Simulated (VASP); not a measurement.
A run of VASP 6.6.1:

Contents of INCAR:

```
SYSTEM = NbRu
ALGO     = Normal         ! electronic algorithm
EDIFF    = 1E-6           ! SCF threshold, eV
EDIFFG   = -0.005         ! ionic threshold
ENCUT    = 600            ! plane-wave cutoff, eV
IBRION   = 2              ! ionic algorithm
ISIF     = 3              ! what is computed and relaxed
ISMEAR   = -1             ! smearing method
LASPH    = .TRUE.         ! aspherical terms in the spheres
LCHARG   = .FALSE.        ! write CHGCAR
LMIXTAU  = .TRUE.       
LREAL    = .FALSE.        ! projectors in reciprocal space
LWAVE    = .FALSE.        ! write WAVECAR
METAGGA  = R2SCAN         ! meta-GGA
NELM     = 80             ! most SCF steps
NSW      = 40             ! ionic steps
PREC     = Accurate       ! precision mode
SIGMA    = 0.05           ! smearing width, eV
```

Contents of KPOINTS:

```
k-points
0
G
  9 9 8
  0 0 0
```

Contents of POSCAR:

```
NbRu
1.0
    3.0000000000      0.0000000000      0.0000000000
    0.0000000000      3.0000000000      0.0000000000
    0.0000000000      0.0000000000      3.3800000000
Ru Nb
1 1
Direct
    0.5000000000      0.5000000000      0.5000000000
    0.0000000000      0.0000000000      0.0000000000
```

Potentials or basis: VASP PAW PBE potentials, release 64 (Ru_pv, Nb_sv).

Launch:

```console
$ cat potpaw_PBE.64/Ru_pv/POTCAR potpaw_PBE.64/Nb_sv/POTCAR > POTCAR
$ mpirun -np 1 vasp_std > vasp.out
```

Hardware: 1 thread of Intel(R) Xeon(R) Platinum 8488C (Sapphire Rapids), with other jobs on the host.

Problem. Estimate the wall time of this run.

Solution. Wall time 9.7 min on 1 thread of Intel(R) Xeon(R) Platinum 8488C (Sapphire Rapids), on a shared host, peak memory 0.19 GiB. Counts: scf iterations 96, k points 75, ion steps 11.
